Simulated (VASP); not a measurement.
# A VASP study of CdSe (Cadmoselite) (optB86b-vdW): structure first, properties next, part 2 of 3

Aim: relax CdSe (Cadmoselite) with optB86b-vdW, compute its properties on that cell and hold them against experiment. The start is a cell from a database of measured crystal structures.

VASP 6.6.1, plane waves and PAW; the level of theory is named at each step.

So far, gap on the k-mesh (eV): step 2 (full relaxation (optB86b-vdW)) 0.487; step 6 (density of states (optB86b-vdW)) 0.489. The relaxed cell has a = 4.336, c = 7.096 Å (conventional setting).

## 7. Vibrations at Γ (optB86b-vdW)

Zone-centre modes test whether the atoms sit at a minimum within this cell. IBRION = 6 takes the force constants from differences of forces between displaced cells, so the forces must be tight.

Contents of INCAR:

```
SYSTEM = CdSe
PREC = Accurate
ENCUT = 400
EDIFF = 1E-08
NELM = 100
ISMEAR = 0
SIGMA = 0.05
LREAL = .FALSE.
ALGO = Normal
GGA = MK
AGGAC = 0
LUSE_VDW = .TRUE.
PARAM1 = 0.1234
PARAM2 = 1
LASPH = .TRUE.
NBANDS = 24
LORBIT = 11
LWAVE = .FALSE.
LCHARG = .FALSE.
KPAR = 4
IBRION = 6
NFREE = 2
POTIM = 0.015
ISIF = 2
NSW = 1
```

Contents of POSCAR:

```
CdSe
1.0
    4.3360081494      0.0000000000      0.0000000000
   -2.1680040747      3.7550932084      0.0000000000
    0.0000000000      0.0000000000      7.0960939201
Cd Se
2 2
Direct
    0.3333333333      0.6666666667      0.0009583298
    0.6666666667      0.3333333333      0.5009583298
    0.3333333333      0.6666666667      0.3758316702
    0.6666666667      0.3333333333      0.8758316702
```

Contents of KPOINTS:

```
Automatic mesh
0
Gamma
6 6 3
0 0 0
```

PAW data sets: Cd and Se (PBE family, release 64).

On the command line:

```sh
$ mpirun -np 4 vasp_std
```

It took 17 min on 4 MPI ranks of AMD EPYC 7R13 (Zen 3), shared host; peak memory 2 GiB; 66 min of CPU time.

The last energy, forces, stress and levels in OUTCAR belong to the last displaced cell, not to the cell of POSCAR.

This step gave:

| Item | Value |
| --- | --- |
| bands | 24 |
| irreducible k-points | 14 |
| pressure of the cell | -8.52e-4 GPa |
| largest force of the cell | 8.99e-4 eV/Å |

Transverse limit, no LO-TO splitting. The modes at Γ (shares of kinetic energy by element, %):

| mode | frequency (cm⁻¹) | symmetry | Cd % | Se % |
| --- | --- | --- | --- | --- |
| 1 | -0.1 | acoustic | 59 | 41 |
| 2 | -0.1 | acoustic | 59 | 41 |
| 3 | -0.1 | acoustic | 59 | 41 |
| 4 | 29.1 | E2 | 65 | 35 |
| 5 | 29.1 | E2 | 65 | 35 |
| 6 | 120.0 | B | 84 | 16 |
| 7 | 163.7 | A1 | 41 | 59 |
| 8 | 166.9 | E1 | 41 | 59 |
| 9 | 166.9 | E1 | 41 | 59 |
| 10 | 170.1 | E2 | 35 | 65 |
| 11 | 170.1 | E2 | 35 | 65 |
| 12 | 182.8 | B | 16 | 84 |

Displacements in mode 5 (29.1 cm⁻¹), the largest set to 1:
```
Cd1  0.00  1.00  0.00
Cd2  0.00 -1.00  0.00
Se3  0.00 -0.88  0.00
Se4  0.00  0.88  0.00
```

Displacements in mode 9 (166.9 cm⁻¹), the largest set to 1:
```
Cd1  0.00 -0.70  0.00
Cd2  0.00 -0.70  0.00
Se3  0.00  1.00  0.00
Se4  0.00  1.00  0.00
```

The three acoustic modes lie within 0.1 cm⁻¹ of zero, and all others are real. By the characters of their eigenvectors the optical modes sort into (cm⁻¹) Raman active: E2 29, A1 164, E1 167, E2 170; infrared active: A1 164, E1 167; silent: B 120, B 183. B labels carry no number here, since it depends on the setting of the axes.

## 8. Independent-particle dielectric function (optB86b-vdW)

LOPTICS sums transitions from filled to empty bands. The mesh is finer than in the run before. NBANDS is raised for it.

Contents of INCAR:

```
SYSTEM = CdSe
PREC = Accurate
ENCUT = 400
EDIFF = 1E-06
NELM = 100
ISMEAR = 0
SIGMA = 0.05
LREAL = .FALSE.
ALGO = Normal
GGA = MK
AGGAC = 0
LUSE_VDW = .TRUE.
PARAM1 = 0.1234
PARAM2 = 1
LASPH = .TRUE.
NBANDS = 50
LORBIT = 11
LWAVE = .FALSE.
LCHARG = .FALSE.
KPAR = 4
LOPTICS = .TRUE.
NEDOS = 1500
CSHIFT = 0.1
```

POSCAR is that of step 7.

Contents of KPOINTS:

```
Automatic mesh
0
Gamma
9 9 5
0 0 0
```

On the command line:

```sh
$ mpirun -np 4 vasp_std
```

Run time: 2.4 min. Hardware: 4 MPI ranks; peak memory 1.8 GiB; 9.4 min of CPU time.

With so small a gap the low-energy part of the spectrum hangs on the few k-points near the gap and is not converged. These are independent-particle spectra without excitons or local fields, and fine structure depends on the mesh and on CSHIFT.

This step gave:

* SCF cycles: 12
* bands: 50
* irreducible k-points: 36
* Fermi energy: 0.8601 eV
* pressure: 0.003509 GPa
* gap on the k-mesh: 0.4889 eV
* least direct gap on the k-mesh: 0.4889 eV

The imaginary dielectric function has structure finer than the step of the table below, so its rows give means over 1 eV, whole bins alone (the curve runs from 0 to 25.0 eV). Peaks (eV: height): xx 0.5: 9.98, 1.4: 4.31, 2.9: 6.12, 3.6: 9.26, 4.5: 9.52, 4.9: 7.91, 6.1: 9.2; zz 0.5: 8.97, 3.5: 9.63, 4.0: 13.2, 4.4: 11.1, 4.9: 6.39, 6.2: 9.80, 7.4: 7.64.

Table of imaginary dielectric function by photon energy; means over each step:

| photon energy (eV) | xx | zz |
| --- | --- | --- |
| 1 | 2.51 | 2.71 |
| 2 | 2.24 | 2.36 |
| 3 | 4.64 | 4.03 |
| 4 | 7.57 | 9.85 |
| 5 | 6.27 | 5.32 |
| 6 | 7.65 | 7.66 |
| 7 | 6.58 | 6.20 |
| 8 | 3.55 | 3.41 |
| 9 | 2.15 | 2.21 |
| 10 | 1.48 | 1.46 |
| 11 | 1.25 | 1.20 |
| 12 | 0.766 | 0.830 |
| 13 | 0.796 | 0.792 |
| 14 | 0.798 | 0.857 |
| 15 | 0.699 | 0.683 |
| 16 | 0.525 | 0.499 |
| 17 | 0.524 | 0.456 |
| 18 | 0.385 | 0.366 |
| 19 | 0.416 | 0.409 |
| 20 | 0.393 | 0.433 |
| 21 | 0.402 | 0.434 |
| 22 | 0.316 | 0.310 |
| 23 | 0.294 | 0.288 |
| 24 | 0.238 | 0.226 |

Real dielectric function against photon energy:

| photon energy (eV) | xx | zz |
| --- | --- | --- |
| 0.0 | 12.0 | 11.2 |
| 0.5 | 8.10 | 11.7 |
| 1.0 | 7.17 | 7.06 |
| 1.5 | 6.15 | 7.76 |
| 2.0 | 7.85 | 8.48 |
| 2.5 | 8.50 | 8.14 |
| 3.0 | 6.46 | 7.04 |
| 3.5 | 8.26 | 9.46 |
| 4.0 | 6.11 | 5.59 |
| 4.5 | 2.99 | -1.36 |
| 5.0 | 1.45 | 1.52 |
| 5.5 | 4.30 | 3.73 |
| 6.0 | 2.51 | 3.37 |
| 6.5 | 0.703 | -1.22 |
| 7.0 | -1.17 | -0.440 |
| 7.5 | -2.88 | -3.62 |
| 8.0 | -2.37 | -2.07 |
| 8.5 | -1.87 | -1.91 |
| 9.0 | -1.60 | -1.46 |
| 9.5 | -1.30 | -1.21 |
| 10.0 | -0.811 | -1.23 |
| 10.5 | -0.669 | -0.518 |
| 11.0 | -0.717 | -0.720 |
| 11.5 | -0.599 | -0.584 |
| 12.0 | -0.372 | -0.192 |
| 12.5 | -0.0524 | -0.0719 |
| 13.0 | -0.0939 | -0.118 |
| 13.5 | 0.106 | 0.149 |
| 14.0 | -0.0218 | -0.0763 |
| 14.5 | 0.112 | 0.00205 |
| 15.0 | 0.140 | 0.143 |
| 15.5 | 0.0742 | -0.00157 |
| 16.0 | 0.122 | 0.0786 |
| 16.5 | 0.275 | 0.230 |
| 17.0 | 0.290 | 0.287 |
| 17.5 | 0.193 | 0.256 |
| 18.0 | 0.287 | 0.376 |
| 18.5 | 0.400 | 0.453 |
| 19.0 | 0.408 | 0.463 |
| 19.5 | 0.410 | 0.477 |
| 20.0 | 0.424 | 0.439 |
| 20.5 | 0.490 | 0.481 |
| 21.0 | 0.408 | 0.407 |
| 21.5 | 0.411 | 0.379 |
| 22.0 | 0.410 | 0.381 |
| 22.5 | 0.451 | 0.439 |
| 23.0 | 0.480 | 0.483 |
| 23.5 | 0.448 | 0.444 |
| 24.0 | 0.444 | 0.467 |
| 24.5 | 0.471 | 0.495 |

The mean of ε2 over directions passes 5 % of its top at 0.18 eV, against a least direct gap of 0.49 eV on this mesh; what lies under the gap is the tail of the broadening by CSHIFT.

## 9. Band structure (optB86b-vdW + SOC)

This step: optB86b-vdW, spin-orbit coupling; plane waves and PAW (Cd, Se) (VASP 6.6.1).

Levels along the symmetry lines show where the bands peak and cross; KPOINTS_OPT computes them in the converged potential. Spin-orbit coupling needs spinors and the noncollinear program, where each band holds one electron.

Changes to INCAR since step 8:

```diff
@@ -15,3 +15,7 @@
 LASPH = .TRUE.
-NBANDS = 50
+LNONCOLLINEAR = .TRUE.
+MAGMOM = 0 0 0 0 0 0 0 0 0 0 0 0
+NBANDS = 48
+GGA_COMPAT = .FALSE.
+LSORBIT = .TRUE.
 LORBIT = 11
@@ -20,4 +24 @@
 KPAR = 4
-LOPTICS = .TRUE.
-NEDOS = 1500
-CSHIFT = 0.1
```

POSCAR is that of step 8.

Contents of KPOINTS:

```
Automatic mesh
0
Gamma
5 5 3
0 0 0
```

Contents of KPOINTS_OPT:

```
Line mode
16
Line-mode
Reciprocal
  0.00000000   0.00000000   0.00000000 GAMMA
  0.50000000   0.00000000   0.00000000 M

  0.50000000   0.00000000   0.00000000 M
  0.33333333   0.33333333   0.00000000 K

  0.33333333   0.33333333   0.00000000 K
  0.00000000   0.00000000   0.00000000 GAMMA

  0.00000000   0.00000000   0.00000000 GAMMA
  0.00000000   0.00000000   0.50000000 A

  0.00000000   0.00000000   0.50000000 A
  0.50000000   0.00000000   0.50000000 L

  0.50000000   0.00000000   0.50000000 L
  0.33333333   0.33333333   0.50000000 H

  0.33333333   0.33333333   0.50000000 H
  0.00000000   0.00000000   0.50000000 A

  0.50000000   0.00000000   0.50000000 L
  0.50000000   0.00000000   0.00000000 M

  0.33333333   0.33333333   0.00000000 K
  0.33333333   0.33333333   0.50000000 H
```

On the command line:

```sh
$ mpirun -np 4 vasp_ncl
```

Elapsed: 10 min, on 4 MPI ranks; peak memory 2.8 GiB.

Numbers from this step:

| Quantity | Value |
| --- | --- |
| SCF cycles | 14 |
| bands | 48 |
| irreducible k-points | 15 |
| free energy (TOTEN) | -1.439 eV |
| Fermi energy | 0.9575 eV |
| pressure | -0.002494 GPa |
| least gap on mesh and path | 0.3662 eV |
| least direct gap on mesh and path | 0.3663 eV |

On-site spin-orbit energy by atom:

| atom | on-site spin-orbit energy (eV) |
| --- | --- |
| Cd1 | -0.0578 |
| Cd2 | -0.0578 |
| Se3 | -0.0401 |
| Se4 | -0.0401 |

The electronic bands at the labelled points (eV, zero at the valence-band top; v1 is the highest filled band, c1 the lowest empty one):

| point | v4 | v3 | v2 | v1 | c1 | c2 | c3 | c4 |
| --- | --- | --- | --- | --- | --- | --- | --- | --- |
| Γ | -0.04 | -0.04 | 0.00 | 0.00 | 0.37 | 0.37 | 1.99 | 1.99 |
| 0.53 of the way | -0.74 | -0.73 | -0.49 | -0.46 | 2.41 | 2.41 | 3.26 | 3.30 |
| M | -1.43 | -1.43 | -0.83 | -0.83 | 2.94 | 2.94 | 3.14 | 3.14 |
| 0.53 of the way | -1.63 | -1.56 | -1.37 | -1.33 | 3.67 | 3.73 | 4.09 | 4.14 |
| K | -1.96 | -1.93 | -1.71 | -1.71 | 4.03 | 4.03 | 4.32 | 4.50 |
| 0.47 of the way | -0.95 | -0.95 | -0.76 | -0.73 | 2.88 | 2.90 | 3.93 | 4.01 |
| Γ | -0.04 | -0.04 | 0.00 | 0.00 | 0.37 | 0.37 | 1.99 | 1.99 |
| 0.47 of the way | -0.33 | -0.33 | -0.10 | -0.10 | 1.38 | 1.38 | 2.06 | 2.06 |
| A | -0.38 | -0.38 | -0.38 | -0.38 | 2.12 | 2.12 | 2.12 | 2.12 |
| 0.47 of the way | -0.93 | -0.93 | -0.93 | -0.93 | 3.09 | 3.09 | 3.12 | 3.12 |
| L | -1.35 | -1.35 | -1.35 | -1.35 | 2.69 | 2.69 | 2.69 | 2.69 |
| 0.53 of the way | -1.29 | -1.29 | -1.23 | -1.23 | 3.20 | 3.20 | 3.27 | 3.27 |
| H | -1.24 | -1.24 | -1.18 | -1.18 | 3.46 | 3.46 | 3.53 | 3.53 |
| 0.47 of the way | -1.39 | -1.39 | -1.28 | -1.28 | 3.40 | 3.40 | 3.48 | 3.48 |
| A | -0.38 | -0.38 | -0.38 | -0.38 | 2.12 | 2.12 | 2.12 | 2.12 |
| jump to L | -1.35 | -1.35 | -1.35 | -1.35 | 2.69 | 2.69 | 2.69 | 2.69 |
| 0.47 of the way | -1.26 | -1.26 | -1.00 | -1.00 | 2.52 | 2.52 | 3.13 | 3.13 |
| M | -1.43 | -1.43 | -0.83 | -0.83 | 2.94 | 2.94 | 3.14 | 3.14 |
| jump to K | -1.96 | -1.93 | -1.71 | -1.71 | 4.03 | 4.03 | 4.32 | 4.50 |
| 0.47 of the way | -1.65 | -1.62 | -1.57 | -1.57 | 3.95 | 4.06 | 4.11 | 4.11 |
| H | -1.24 | -1.24 | -1.18 | -1.18 | 3.46 | 3.46 | 3.53 | 3.53 |

Of the projections kept (Cd, Se), the largest for each band there; the rest of the weight can lie on other orbitals:

| point | v4 | v3 | v2 | v1 | c1 | c2 | c3 | c4 |
| --- | --- | --- | --- | --- | --- | --- | --- | --- |
| Γ | Se 0.83 | Se 0.83 | Se 0.83 | Se 0.83 | Cd 0.59 | Cd 0.59 | Cd 0.67 | Cd 0.67 |
| M | Se 0.77 | Se 0.77 | Se 0.81 | Se 0.81 | Cd 0.54 | Cd 0.54 | Cd 0.67 | Cd 0.67 |
| K | Se 0.76 | Se 0.76 | Se 0.77 | Se 0.77 | Cd 0.64 | Cd 0.64 | Se 0.56 | Se 0.58 |
| Γ | Se 0.83 | Se 0.83 | Se 0.83 | Se 0.83 | Cd 0.59 | Cd 0.59 | Cd 0.67 | Cd 0.67 |
| A | Se 0.82 | Se 0.82 | Se 0.82 | Se 0.82 | Cd 0.52 | Cd 0.52 | Cd 0.52 | Cd 0.52 |
| L | Se 0.79 | Se 0.79 | Se 0.79 | Se 0.79 | Cd 0.64 | Cd 0.64 | Cd 0.64 | Cd 0.64 |

The gap moves by -0.12 eV against optB86b-vdW, which ran on another mesh.

On this path the gap is direct, 0.37 eV, with the valence top at Γ and the conduction bottom at Γ.

## 10. A semilocal run for the hybrid's start

This step: PBEsol; plane waves and PAW (Cd, Se) (VASP 6.6.1).

A hybrid converges badly from random orbitals, so a cheap semilocal run writes a WAVECAR on the same mesh first.

Contents of INCAR:

```
SYSTEM = CdSe
PREC = Accurate
ENCUT = 400
EDIFF = 1E-05
NELM = 100
ISMEAR = 0
SIGMA = 0.05
LREAL = .FALSE.
ALGO = Normal
GGA = PS
NBANDS = 24
LORBIT = 11
LWAVE = .TRUE.
LCHARG = .FALSE.
KPAR = 4
```

POSCAR is that of step 9.

Contents of KPOINTS:

```
Automatic mesh
0
Gamma
4 4 2
0 0 0
```

On the command line:

```sh
$ mpirun -np 4 vasp_std
```

It took 13 s on 4 MPI ranks; peak memory 0.63 GiB.

This step gave:

```yaml
scf_cycles: 13
bands: 24
irreducible_k_points: 8
free_energy_toten: -12.28 eV
fermi_energy: 0.8683 eV
pressure: -1.275 GPa
gap_on_the_k_mesh: 0.4673 eV
least_direct_gap_on_the_k_mesh: 0.4673 eV
```

The run ends at a pressure of -1.27 GPa, with forces up to 0.0060 eV/Å.

## 11. Band structure (HSE06)

This step: HSE06; plane waves and PAW (Cd, Se) (VASP 6.6.1).

HSE06 mixes in a quarter of exact exchange at short range, at far higher cost; in semiconductors this cures much of the gap error, while metals seldom gain.

Contents of INCAR:

```
SYSTEM = CdSe
PREC = Accurate
ENCUT = 400
EDIFF = 1E-06
NELM = 100
ISMEAR = 0
SIGMA = 0.05
LREAL = .FALSE.
ALGO = Normal
LHFCALC = .TRUE.
AEXX = 0.25
GGA = PE
HFSCREEN = 0.2
LASPH = .TRUE.
NBANDS = 24
PRECFOCK = Fast
LORBIT = 11
LWAVE = .FALSE.
LCHARG = .FALSE.
KPAR = 4
```

POSCAR is that of step 10.

KPOINTS is that of step 10.

Changes to KPOINTS_OPT since step 9:

```diff
@@ -1,3 +1,3 @@
 Line mode
-16
+6
 Line-mode
```

The WAVECAR or CHGCAR of an earlier step is read.

On the command line:

```sh
$ mpirun -np 4 vasp_std
```

Wall time 23 min (4 MPI ranks); peak memory 1.1 GiB.

The k-mesh is coarse for exact exchange; levels may shift by about 0.1 eV on a finer one.

This step gave:

```yaml
scf_cycles: 9
free_energy_toten: -13.69 eV
fermi_energy: 0.3827 eV
least_gap_on_mesh_and_path: 1.567 eV
least_direct_gap_on_mesh_and_path: 1.567 eV
```

Electronic bands along the path, in eV, zero at the valence-band top; v1 is the highest filled band, c1 the lowest empty one:

| point | v4 | v3 | v2 | v1 | c1 | c2 | c3 | c4 |
| --- | --- | --- | --- | --- | --- | --- | --- | --- |
| Γ | -0.78 | -0.06 | 0.00 | 0.00 | 1.57 | 3.20 | 6.92 | 6.92 |
| 0.40 of the way | -1.68 | -1.21 | -0.36 | -0.27 | 3.11 | 4.35 | 6.18 | 7.13 |
| M | -2.73 | -1.89 | -1.35 | -0.77 | 4.19 | 4.29 | 5.66 | 7.21 |
| 0.60 of the way | -2.82 | -2.24 | -1.56 | -1.43 | 5.13 | 5.36 | 5.56 | 7.20 |
| K | -3.12 | -1.93 | -1.93 | -1.73 | 5.10 | 5.86 | 5.86 | 7.94 |
| 0.60 of the way | -2.09 | -1.37 | -0.46 | -0.44 | 3.44 | 4.74 | 6.07 | 6.75 |
| Γ | -0.78 | -0.06 | 0.00 | 0.00 | 1.57 | 3.20 | 6.92 | 6.92 |
| 0.40 of the way | -0.71 | -0.71 | -0.08 | -0.08 | 2.29 | 3.26 | 6.86 | 6.97 |
| A | -0.41 | -0.41 | -0.41 | -0.41 | 3.32 | 3.32 | 6.85 | 6.86 |
| 0.40 of the way | -1.26 | -1.26 | -0.77 | -0.77 | 4.29 | 4.29 | 5.99 | 5.99 |
| L | -1.40 | -1.40 | -1.37 | -1.37 | 3.86 | 3.86 | 5.84 | 5.84 |
| 0.60 of the way | -2.18 | -2.18 | -1.19 | -1.19 | 4.53 | 4.53 | 6.47 | 6.47 |
| H | -2.49 | -2.49 | -1.16 | -1.16 | 4.74 | 4.74 | 6.72 | 6.72 |
| 0.40 of the way | -1.65 | -1.65 | -1.30 | -1.30 | 4.70 | 4.70 | 6.20 | 6.20 |
| A | -0.41 | -0.41 | -0.41 | -0.41 | 3.32 | 3.32 | 6.85 | 6.86 |
| jump to L | -1.40 | -1.40 | -1.37 | -1.37 | 3.86 | 3.86 | 5.84 | 5.84 |
| 0.40 of the way | -2.06 | -1.68 | -1.14 | -1.03 | 3.66 | 4.29 | 5.99 | 6.17 |
| M | -2.73 | -1.89 | -1.35 | -0.77 | 4.19 | 4.29 | 5.66 | 7.21 |
| jump to K | -3.12 | -1.93 | -1.93 | -1.73 | 5.10 | 5.86 | 5.86 | 7.94 |
| 0.40 of the way | -3.01 | -1.89 | -1.65 | -1.65 | 5.41 | 5.48 | 5.48 | 7.60 |
| H | -2.49 | -2.49 | -1.16 | -1.16 | 4.74 | 4.74 | 6.72 | 6.72 |

Of the projections kept (Cd, Se), the largest for each band there; the rest of the weight can lie on other orbitals:

| point | v4 | v3 | v2 | v1 | c1 | c2 | c3 | c4 |
| --- | --- | --- | --- | --- | --- | --- | --- | --- |
| Γ | Se 0.82 | Se 0.83 | Se 0.84 | Se 0.84 | Cd 0.58 | Cd 0.68 | Cd 0.76 | Cd 0.76 |
| M | Se 0.76 | Se 0.82 | Se 0.79 | Se 0.82 | Cd 0.55 | Cd 0.70 | Se 0.57 | Se 0.61 |
| K | Se 0.79 | Se 0.78 | Se 0.78 | Se 0.78 | Cd 0.64 | Se 0.54 | Se 0.54 | Se 0.79 |
| Γ | Se 0.82 | Se 0.83 | Se 0.84 | Se 0.84 | Cd 0.58 | Cd 0.68 | Cd 0.76 | Cd 0.76 |
| A | Se 0.82 | Se 0.82 | Se 0.82 | Se 0.82 | Cd 0.53 | Cd 0.53 | Se 0.57 | Se 0.57 |
| L | Se 0.80 | Se 0.80 | Se 0.81 | Se 0.81 | Cd 0.65 | Cd 0.65 | Cd 0.63 | Cd 0.63 |

The gap moves by +1.08 eV against optB86b-vdW, which ran on another mesh.

[end of part 2 of 3]

[Lines on the potential files, build, host, timing and source positions are cut from VASP's logs without a mark.]

[Logs are printed without paths, hosts, clocks, repeated set-up lines and the standing remarks that a program may print on its own settings, such as how far it seeks lower states.]

[Hosts, paths, dates, database ids (printed as entryN), source tags and the programs' standing remarks are cut or masked in the printed files.]

[A measured line is paired with the nearest computed mode of its activity, which favours agreement.]

[In band tables of VASP the shares of atoms and orbitals are scaled to a sum of 1 inside the atoms' spheres.]
